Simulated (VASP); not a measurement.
**CaGe2Pd2: single point with PBE**

Crystal: CaGe2Pd2.

```
CELL_PARAMETERS angstrom
-2.15458 2.15458 5.05605
2.15458 -2.15458 5.05605
2.15458 2.15458 -5.05605
ATOMIC_POSITIONS crystal
Ca 0.00000 0.00000 0.00000
Ge 0.37621 0.37621 0.00000
Ge 0.62379 0.62379 0.00000
Pd 0.75000 0.25000 0.50000
Pd 0.25000 0.75000 0.50000
```

The cell is a database's computed one.

```
Program                : VASP 6.6.1
Task                   : single point
Functional             : PBE
Potentials or basis    : VASP PAW PBE potentials, release 64 (Ca_sv, Ge_d, Pd)
Cutoff                 : 520 eV
k mesh                 : 6 × 6 × 6
Occupations            : gaussian, width 0.1 eV
Spin                   : no spin polarisation
Dipole correction      : no
Further INCAR settings : ALGO = Fast; EDIFF = 1e-06; NBANDS = 37
```

| Property | Result |
| --- | --- |
| Pressure | 2.8 GPa |
| Largest force | 0.050 eV/Å |
| Band gap on the k mesh | none (metal or under the smearing width) |

Forces on the atoms (eV/Å):
```
Ca   0.000  0.000  0.000
Ge   0.000  0.000  0.050
Ge   0.000  0.000 -0.050
Pd   0.000  0.000  0.000
Pd   0.000  0.000  0.000
```

Stress tensor (GPa, compression positive):
```
2.72 0.00 0.00
0.00 2.72 0.00
0.00 0.00 2.93
```

Levels at points of the mesh, in eV from the Fermi level:
| k point | band 25 | band 26 | band 27 | band 28 | band 29 | band 30 | band 31 | band 32 | band 33 | band 34 |
| --- | --- | --- | --- | --- | --- | --- | --- | --- | --- | --- |
| (0.00, 0.00, 0.00) | -2.32 | -1.96 | -1.47 | -0.64 | -0.64 | 1.07 | 1.79 | 1.79 | 3.05 | 3.65 |
| (0.50, 0.00, 0.00) | -3.17 | -3.15 | -2.50 | -1.43 | 0.32 | 1.75 | 2.35 | 2.75 | 3.32 | 3.52 |
| (0.50, 0.50, 0.00) | -2.75 | -2.60 | -2.57 | -1.82 | -0.90 | -0.53 | -0.39 | 2.88 | 4.00 | 4.33 |
| (0.50, 0.50, 0.50) | -2.32 | -1.47 | -1.08 | -1.08 | 1.14 | 1.62 | 2.76 | 2.95 | 3.50 | 3.70 |

It took 8.8 min on 1 thread of Intel(R) Xeon(R) Platinum 8488C (Sapphire Rapids), with other jobs on the host, peak memory 0.38 GiB.
